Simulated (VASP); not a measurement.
# TiSb2: structure and properties in VASP

Aim: relax TiSb2 with LDA, compute its properties on that cell and hold them against experiment. The steps: relaxing cell and atoms (LDA), second relaxation, density, ELF and potential (LDA), band structure (LDA), density of states (LDA), band structure (LDA + SOC), volume scan with LDA, fit for LDA and zone-centre phonons (LDA). The start is a cell from a database of measured crystal structures.

Calculated with VASP 6.6.1; LDA; plane waves and PAW (Ti_sv, Sb), in the first sound run; inputs show where later runs differ.

Experimental background.

For TiSb2, tetragonal CuAl2-type (Sb self-flux grown single crystal, 298 K), “The de Hass-van Alphen quantum oscillations in a three-dimensional Dirac semimetal TiSb2” (2020, arxiv:2001.07165) gives, by single crystal X-ray diffraction: lattice constant a 6.649 Å; lattice constant c 5.7976 Å.

“Weyl Semimetallic Phase in High Pressure CrSb2 and Structural Compression Studies of its High Pressure Polymorphs” (2024, arxiv:2407.17136) quotes from earlier work for TiSb2, CuAl2-type (bulk crystal): bulk modulus (bulk modulus from resonant ultrasound spectroscopy) 91 GPa [literature value from resonant ultrasound (adiabatic modulus), quoted for comparison].

For TiSb2, tetragonal CuAl2-type (powder, earlier literature measurement, 300 K), “Structural and optical studies of FeSb2 under high pressure” (2011, arxiv:1112.0468) quotes earlier work: Raman mode (A1g) 172 cm⁻¹ [Literature value quoted from Armbruster et al.].

This is a report of a sequence of runs, with most program output left out.

**1. Set-up**

Before any relaxation, the start is as follows. Symmetry: I4/mcm, No. 140, tetragonal system. The conventional cell has a = 6.660 Å, b = 6.660 Å, c = 5.818 Å, α = 90.00°, β = 90.00°, γ = 90.00°. Nearest to Ti lie 2 Ti at 2.91 Å and 8 Sb at 2.92 Å. Sb has 1 Sb at 2.85 Å and 4 Ti at 2.92 Å nearest. Farther neighbours are not listed.

Coordinates:

```cif
data_structure
_symmetry_space_group_name_H-M 'I4/mcm'
_symmetry_Int_Tables_number 140
_cell_length_a 6.6600
_cell_length_b 6.6600
_cell_length_c 5.8180
_cell_angle_alpha 90.000
_cell_angle_beta 90.000
_cell_angle_gamma 90.000
_cell_volume 258.06
loop_
_atom_site_label
_atom_site_type_symbol
_atom_site_symmetry_multiplicity
_atom_site_Wyckoff_symbol
_atom_site_fract_x
_atom_site_fract_y
_atom_site_fract_z
_atom_site_occupancy
Ti1 Ti 4 a 0.00000 0.00000 0.25000 1
Sb1 Sb 8 h 0.15156 0.65156 0.00000 1
```

**2. Relaxing cell and atoms (LDA)**

Properties are meant for the cell that this level of theory prefers, so cell and atoms are relaxed first (ISIF = 3) until forces and stress are small; EDIFFG sets the threshold. LDA, the lowest rung, knows the local density alone.

INCAR reads:

```
SYSTEM = TiSb2
PREC = Accurate
ENCUT = 400
EDIFF = 1E-06
NELM = 100
ISMEAR = 0
SIGMA = 0.05
LREAL = .FALSE.
ALGO = Normal
GGA = CA
NBANDS = 28
LASPH = .TRUE.
LORBIT = 11
LWAVE = .FALSE.
LCHARG = .FALSE.
KPAR = 4
IBRION = 2
NSW = 60
ISIF = 3
EDIFFG = -0.01
```

POSCAR reads:

```
TiSb2
1.0
   -3.3300000000      3.3300000000      2.9090000000
    3.3300000000     -3.3300000000      2.9090000000
    3.3300000000      3.3300000000     -2.9090000000
Ti Sb
2 4
Direct
    0.2500000000      0.2500000000      0.0000000000
    0.7500000000      0.7500000000      0.0000000000
    0.6515600000      0.1515600000      0.8031200000
    0.1515600000      0.3484400000      0.5000000000
    0.3484400000      0.8484400000      0.1968800000
    0.8484400000      0.6515600000      0.5000000000
```

KPOINTS reads:

```
Automatic mesh
0
Gamma
5 5 5
0 0 0
```

Potentials, in the order of the species: Ti_sv and Sb (LDA family, release 64).

The run is started by

```console
mpirun -np 4 vasp_std
```

Run time: 63 s. Hardware: 4 MPI ranks of Intel Xeon Platinum 8259CL at 2.50GHz (Skylake/Cascade Lake), shared host; peak memory 0.79 GiB; 4.2 min of CPU time.

The k-mesh is coarse for a metal. The run keeps the 16 symmetry operations of its start, so it cannot find a distortion of lower symmetry.

Step by step:

```
step  energy less that of the first step (eV)  largest force (eV/Å)  pressure (GPa)  volume (Å³)
   1                                   0.0000                0.1888           -4.50       129.03
   2                                  -0.0212                0.1769            4.86       118.09
   3                                  -0.0906                0.1857            0.09       123.01
   4                                  -0.0906                0.1855            0.19       122.89
   5                                  -0.0964                0.0446            0.11       122.84
   6                                  -0.0968                0.0001            0.10       122.81
   7                                  -0.0968                0.0000           -0.09       123.04
   8                                  -0.0968                0.0000           -0.01       122.93
```

```
conventional cell, symmetrised  before  after  change
                         a (Å)   6.660  6.575  -1.3 %
                         b (Å)   6.660  6.575  -1.3 %
                         c (Å)   5.818  5.687  -2.2 %
              volume (Å³/atom)   21.51  20.49  -4.7 %
```

The atoms that moved most (Å, as changes of fractional coordinates times the final cell):

```
atom      dx      dy     dz  length
 Sb3   0.011   0.011  0.000   0.016
 Sb5  -0.011  -0.011  0.000   0.016
 Sb6   0.011  -0.011  0.000   0.016
 Sb4  -0.011   0.011  0.000   0.016
```

Final coordinates:

```xyz
6
Lattice="-3.2875 3.2875 2.8437 3.2875 -3.2875 2.8437 3.2875 3.2875 -2.8437" Properties=species:S:1:pos:R:3 pbc="T T T"
Ti    0.0000    0.0000    1.4218
Ti    0.0000    0.0000    4.2655
Sb    1.0080    4.2954    0.0000
Sb    2.2795    1.0080    0.0000
Sb    2.2795   -1.0080    2.8437
Sb    1.0080    2.2795    2.8437
```

Numbers from this step:

| Item | Value |
| --- | --- |
| electrons | 44 |
| bands | 28 |
| irreducible k-points | 18 |
| symmetry operations | 16 |
| free energy (TOTEN) | -39.28 eV |
| energy at zero smearing | -39.28 eV |
| Fermi energy | 10.33 eV |
| pressure | -0.009509 GPa |
| metallic | yes |
| SCF cycles over all ionic steps | 71 |

It ends with forces under 0.001 eV/Å and a pressure of -0.01 GPa. The volume lies -4.7 % from that of the database's start, which holds the thermal and zero-point expansion of its experiment. LDA is known to overbind.

**3. Second relaxation**

The basis stayed that of the start cell while the cell moved. A rerun from the cell reached resets it; the error of the finite cutoff stays.

INCAR is that of step 2.

POSCAR reads:

```
TiSb2
1.0
   -3.2874838596      3.2874838596      2.8436838555
    3.2874838596     -3.2874838596      2.8436838555
    3.2874838596      3.2874838596     -2.8436838555
Ti Sb
2 4
Direct
    0.2500000000      0.2500000000      0.0000000000
    0.7500000000      0.7500000000      0.0000000000
    0.6533027737      0.1533027737      0.8066055473
    0.1533027737      0.3466972263      0.5000000000
    0.3466972263      0.8466972263      0.1933944527
    0.8466972263      0.6533027737      0.5000000000
```

KPOINTS is that of step 2.

The run is started by

```console
mpirun -np 4 vasp_std
```

Wall time 12 s (4 MPI ranks); peak memory 0.74 GiB; 42 s of CPU time.

Little changed from the start: no atom moved by 0.005 Å and no cell edge by 0.1 %.

This step gave:

- pressure: -0.03743 GPa
- SCF cycles over all ionic steps: 13

It ends with forces under 0.001 eV/Å and a pressure of -0.04 GPa. The volume moved by under 0.01 %: the run met its threshold at the first step.

**4. Density, ELF and potential (LDA)**

A single point on the relaxed cell gives a clean self-consistent state, with density, ELF and potential written out.

INCAR, as its differences from that of step 3:

```diff
@@ -14,7 +14,5 @@
 LWAVE = .FALSE.
-LCHARG = .FALSE.
-KPAR = 4
-IBRION = 2
-NSW = 60
-ISIF = 3
-EDIFFG = -0.01
+LCHARG = .TRUE.
+ISIF = 2
+LELF = .TRUE.
+LVHAR = .TRUE.
```

POSCAR is that of step 3.

KPOINTS is that of step 3.

The run is started by

```console
mpirun -np 4 vasp_std
```

Elapsed: 12 s, on 4 MPI ranks; peak memory 0.53 GiB; 44 s of CPU time.

This step gave:

* SCF cycles: 13

Valence electrons inside each PAW sphere by angular momentum. Sphere charges, by row:

```
atom  s (e)  p (e)  d (e)  tot (e)
 Ti1  2.163  6.111  2.066    10.34
 Ti2  2.163  6.111  2.066    10.34
 Sb3  1.162  1.289  0.055    2.506
 Sb4  1.162  1.289  0.055    2.506
 Sb5  1.162  1.289  0.055    2.506
 Sb6  1.162  1.289  0.055    2.506
```

ELF in the ab plane of the conventional cell at fractional z = 0.000, with atoms of Sb within 0.2 Å of it. It is the smooth field of the valence electrons, not physical close to the nuclei.

Ten even steps from '0' (0.12) to '9' (0.83), each cell a mean:
```
333455578998999743
344321137987799843
688741015886689843
899974115897788634
999897425899986215
887789734799862015
886799843466520026
998899843333332357
998898633333577789
976554333335899899
852113444336998789
730026887436997678
720268999634798789
732688899721479999
535897679730147998
336997678740014665
336999889864323333
334788899987776433
```
Columns run along a (6.6 Å), rows up along b (6.6 Å), edges of the conventional cell, whose origin can differ from the input's. Atoms in or near the plane, at fractional coordinates: Sb at (0.15, 0.65), Sb at (0.35, 0.15), Sb at (0.85, 0.35), Sb at (0.65, 0.85).

Electrostatic potential energy in the ab plane of the conventional cell at fractional z = 0.000, with atoms of Sb within 0.2 Å of it. With pseudopotentials it is smooth inside the atoms' cores, unlike the true potential.

Ten even steps from '_' (-93 eV) to '@' (1 eV), each cell a mean:
```
@@@@@@@@@@@@@@@@@@@@**====**@@@@@@@@
@@@@@@@@@@@@@@@@@@##--____--##@@@@@@
@@@@@@@@@@@@@@@@@@**..____..**@@@@@@
@@%%####%%@@@@@@@@##--____--##@@@@@@
%%==::::==%%@@@@@@@@**====**@@@@@@@@
**::____::##@@@@@@@@@@%%%%@@@@@@@@@@
**::____::##@@@@@@@@@@@@@@@@@@@@@@@@
%%==::::==%%@@@@@@@@@@@@@@@@@@@@@@@@
@@%%****%%@@@@@@@@@@@@@@@@@@@@%%@@@@
@@@@@@@@@@@@@@@@@@@@@@@@@@%%++==++%%
@@@@@@@@@@@@@@@@@@@@@@@@@@++..__..++
%%@@@@@@@@@@@@@@@@@@@@@@%%==______==
@@@@@@@@@@##**##@@@@@@@@@@++..__..++
@@@@@@@@**--..--**@@@@@@@@%%++==++%%
@@@@@@%%==______==%%@@@@@@@@@@%%@@@@
@@@@@@%%==______==%%@@@@@@@@@@@@@@@@
@@@@@@@@**--..--**@@@@@@@@@@@@@@@@@@
@@@@@@@@@@##**##@@@@@@%%%%@@@@@@@@@@
```
Columns run along a (6.6 Å; values clipped at the 3rd and 97th percentile), rows up along b (6.6 Å), edges of the conventional cell, whose origin can differ from the input's. Atoms in or near the plane, at fractional coordinates: Sb at (0.15, 0.65), Sb at (0.35, 0.15), Sb at (0.85, 0.35), Sb at (0.65, 0.85).

Valence density in the ab plane of the conventional cell at fractional z = 0.000, with atoms of Sb within 0.2 Å of it. It is the smooth field of the valence electrons, not physical close to the nuclei.

Values in e/Å³, 10 rows by 16 columns, each cell a mean:
```
 0.22  0.20  0.18  0.17  0.17  0.18  0.21  0.28  0.39  0.35  0.21  0.29  0.39  0.30  0.22  0.21
 0.25  0.31  0.31  0.25  0.16  0.11  0.12  0.22  0.36  0.15 -0.24 -0.01  0.36  0.31  0.19  0.18
 0.35  0.34  0.18  0.27  0.32  0.22  0.15  0.19  0.33  0.38  0.31  0.33  0.29  0.18  0.13  0.20
 0.36  0.15 -0.22  0.00  0.37  0.33  0.20  0.18  0.23  0.27  0.26  0.21  0.14  0.11  0.13  0.23
 0.39  0.38  0.31  0.34  0.36  0.28  0.21  0.22  0.22  0.20  0.19  0.20  0.22  0.24  0.26  0.31
 0.33  0.24  0.19  0.18  0.17  0.18  0.19  0.21  0.21  0.21  0.26  0.37  0.35  0.22  0.28  0.40
 0.28  0.15  0.10  0.13  0.22  0.29  0.32  0.28  0.20  0.18  0.25  0.38  0.18 -0.22 -0.04  0.33
 0.24  0.15  0.18  0.29  0.32  0.19  0.27  0.38  0.25  0.15  0.15  0.24  0.33  0.31  0.36  0.37
 0.20  0.19  0.27  0.39  0.18 -0.20 -0.03  0.33  0.29  0.16  0.11  0.12  0.18  0.24  0.27  0.25
 0.22  0.21  0.24  0.33  0.36  0.31  0.35  0.40  0.34  0.28  0.24  0.23  0.21  0.19  0.19  0.22
```
Columns run along a (6.6 Å), rows up along b (6.6 Å), edges of the conventional cell, whose origin can differ from the input's. Atoms in or near the plane, at fractional coordinates: Sb at (0.15, 0.65), Sb at (0.35, 0.15), Sb at (0.85, 0.35), Sb at (0.65, 0.85).

In this run the pressure is -0.04 GPa, small enough to go on.

**5. Band structure (LDA)**

Levels along the symmetry lines show where the bands peak and cross; KPOINTS_OPT computes them in the converged potential.

INCAR reads:

```
SYSTEM = TiSb2
PREC = Accurate
ENCUT = 400
EDIFF = 1E-06
NELM = 100
ISMEAR = 0
SIGMA = 0.05
LREAL = .FALSE.
ALGO = Normal
GGA = CA
NBANDS = 38
LASPH = .TRUE.
LORBIT = 11
LWAVE = .FALSE.
LCHARG = .FALSE.
KPAR = 4
```

POSCAR is that of step 4.

KPOINTS is that of step 4.

KPOINTS_OPT reads:

```
Line mode
16
Line-mode
Reciprocal
  0.00000000   0.00000000   0.00000000 GAMMA
  0.00000000   0.00000000   0.50000000 X

  0.00000000   0.00000000   0.50000000 X
 -0.50000000   0.50000000   0.50000000 M

 -0.50000000   0.50000000   0.50000000 M
  0.00000000   0.00000000   0.00000000 GAMMA

  0.00000000   0.00000000   0.00000000 GAMMA
  0.43705761   0.43705761  -0.43705761 Z

  0.43705761   0.43705761  -0.43705761 Z
  0.25000000   0.25000000   0.25000000 P

  0.25000000   0.25000000   0.25000000 P
  0.00000000   0.50000000   0.00000000 N

  0.00000000   0.50000000   0.00000000 N
 -0.43705761   0.56294239   0.43705761 Z1

 -0.43705761   0.56294239   0.43705761 Z1
 -0.50000000   0.50000000   0.50000000 M

  0.00000000   0.00000000   0.50000000 X
  0.25000000   0.25000000   0.25000000 P
```

The run is started by

```console
mpirun -np 4 vasp_std
```

Wall time 64 s (4 MPI ranks); peak memory 0.93 GiB; 4.2 min of CPU time.

Spin-orbit coupling is off here; with elements this heavy it splits and shifts levels by tenths of an eV or more.

Numbers from this step:

- bands: 38
- pressure: -0.02614 GPa

Electronic bands along the path, in eV, zero at the Fermi level; # counts the bands kept:

```
          point    #10    #11    #12    #13    #14    #15   #16   #17
              Γ  -3.20  -2.55  -1.82  -1.02   0.34   0.72  1.43  1.43
0.47 of the way  -2.13  -2.00  -1.97  -1.33   0.62   1.05  1.47  1.62
              X  -2.54  -2.05  -0.87  -0.77   0.28   0.61  0.99  1.78
0.53 of the way  -1.33  -1.13  -0.75  -0.37   0.12   0.23  1.17  1.52
              M  -0.71  -0.68  -0.62   0.53   0.53   0.57  0.72  1.93
0.47 of the way  -1.89  -1.58  -1.29  -0.90   0.75   1.04  1.24  1.56
              Γ  -3.20  -2.55  -1.82  -1.02   0.34   0.72  1.43  1.43
0.53 of the way  -1.19  -0.91  -0.91  -0.43   0.33   0.38  0.75  0.75
              Z  -0.91  -0.63  -0.61   0.36   0.36   0.49  0.75  1.60
0.53 of the way  -1.67  -1.05  -1.00  -0.28  -0.05   0.70  1.25  1.42
              P  -1.65  -1.65  -1.20  -1.20  -0.06  -0.06  1.72  1.72
0.47 of the way  -1.46  -1.46  -1.12  -1.12   0.18   0.18  1.48  1.48
              N  -1.38  -1.38  -0.66  -0.66   0.42   0.42  0.92  0.92
0.53 of the way  -0.94  -0.59  -0.43  -0.34   0.18   0.71  0.89  1.19
             Z1  -0.91  -0.63  -0.61   0.36   0.36   0.49  0.75  1.60
0.53 of the way  -0.75  -0.67  -0.63   0.49   0.49   0.55  0.73  1.81
              M  -0.71  -0.68  -0.62   0.53   0.53   0.57  0.72  1.93
      jump to X  -2.54  -2.05  -0.87  -0.77   0.28   0.61  0.99  1.78
0.47 of the way  -2.55  -2.43  -1.59  -0.57   0.25   0.43  1.22  1.74
              P  -1.65  -1.65  -1.20  -1.20  -0.06  -0.06  1.72  1.72
```

Of the projections kept (Ti, Sb), the largest for each band there; the rest of the weight can lie on other orbitals:

```
point      #10      #11      #12      #13      #14      #15      #16      #17
    Γ  Sb 0.88  Sb 0.72  Ti 0.66  Ti 0.91  Ti 0.89  Ti 0.98  Ti 0.80  Ti 0.80
    X  Sb 0.75  Sb 0.66  Ti 0.93  Ti 0.71  Sb 0.63  Ti 0.97  Ti 0.69  Ti 0.99
    M  Sb 0.89  Ti 0.98  Ti 0.79  Sb 0.60  Sb 0.60  Ti 0.97  Ti 0.92  Ti 0.91
    Γ  Sb 0.88  Sb 0.72  Ti 0.66  Ti 0.91  Ti 0.89  Ti 0.98  Ti 0.80  Ti 0.80
    Z  Sb 0.88  Ti 0.78  Ti 0.98  Sb 0.56  Sb 0.56  Ti 0.96  Ti 0.92  Ti 0.88
    P  Ti 0.65  Ti 0.65  Sb 0.61  Sb 0.61  Ti 0.88  Ti 0.88  Ti 0.82  Ti 0.82
```

There is no gap at this level.

**6. Density of states (LDA)**

A density of states needs more k-points than a total energy; ISMEAR = -5 takes tetrahedra, and LORBIT projects the states on the PAW spheres. The mesh is finer than in the run before.

INCAR, as its differences from that of step 5:

```diff
@@ -5,3 +5,3 @@
 NELM = 100
-ISMEAR = 0
+ISMEAR = -5
 SIGMA = 0.05
@@ -16 +16,2 @@
 KPAR = 4
+NEDOS = 2001
```

POSCAR is that of step 5.

KPOINTS reads:

```
Automatic mesh
0
Gamma
7 7 7
0 0 0
```

The run is started by

```console
mpirun -np 4 vasp_std
```

It took 26 s on 4 MPI ranks; peak memory 0.94 GiB.

With tetrahedra the forces and stress of a metal are not exact derivatives of the energy.

This step gave:

* irreducible k-points: 40
* free energy (TOTEN): -39.27 eV
* Fermi energy: 10.26 eV
* pressure: -0.003398 GPa
* DOS at the Fermi level: 0.5737 states/eV/cell

The density of states has structure finer than the step of the table below, so its rows give means over 1 eV, whole bins alone (the curve runs from -12.0 to 2.36 eV). Peaks (eV: height): total 1.4: 7.31, 1.7: 8.35, 2.0: 9.43, 2.3: 6.61; Ti d 1.4: 4.76, 1.7: 5.49, 2.0: 5.58, 2.3: 3.27; Sb p -4.7: 1.20, -3.4: 1.20, -2.6: 1.67, -1.7: 1.33; Sb s -11.3: 0.767, -8.7: 2.11, 2.0: 0.483; Sb d 0.6: 0.137, 1.4: 0.131, 2.0: 0.186, 2.3: 0.157.

States under -12.0 eV and over 2.4 eV are left out. The density of states by energy, zero at the Fermi level; means over each step; values in states/eV/cell:

```
energy (eV)  total     Ti d    Sb p    Sb s     Sb d     Ti p     Ti s
        -11   1.07  0.00599  0.0332   0.517   8.4e-4   0.0103  0.00770
        -10   1.99   0.0207  0.0586    1.01  0.00365   0.0204   0.0210
         -9   2.63   0.0489  0.0629    1.44  0.00661   0.0277   0.0182
         -8  0.920   0.0238  0.0159   0.537  0.00214  0.00940  0.00465
         -7      0        0       0       0        0        0        0
         -6  0.684   0.0287   0.194  0.0165  0.00161  0.00754   0.0211
         -5   2.96    0.132   0.829   0.118   0.0140   0.0428   0.0932
         -4   2.55    0.181   0.685   0.150   0.0168   0.0547   0.0708
         -3   3.89    0.547    1.05  0.0968   0.0404    0.102   0.0474
         -2   4.31    0.887    1.15  0.0734   0.0567   0.0937   0.0209
         -1   4.84     1.94   0.897  0.0453   0.0642   0.0495   0.0180
          0   2.47     1.15   0.346  0.0412   0.0500   0.0260   0.0178
          1   5.24     3.09   0.423   0.184    0.109   0.0401   0.0496
```

The finer mesh and the other smearing move the Fermi level by -0.07 eV from the 5×5×5 run, one measure of the sampling error in the zero of the bands above. Of the states within 0.3 eV of the Fermi level, the largest shares in the PAW spheres are Ti d 46 % and Sb p 14 %. The rest lies in smaller channels or between the spheres.

(Part 1 of 2 ends here.)

[Lines on the potential files, build, host, timing and source positions are cut from VASP's logs without a mark.]

[Logs are printed without paths, hosts, clocks, repeated set-up lines and the standing remarks that a program may print on its own settings, such as how far it seeks lower states.]

[Hosts, paths, dates, database ids (printed as entryN), source tags and the programs' standing remarks are cut or masked in the printed files.]

[A measured line is paired with the nearest computed mode of its activity, which favours agreement.]

[In band tables of VASP the shares of atoms and orbitals are scaled to a sum of 1 inside the atoms' spheres.]
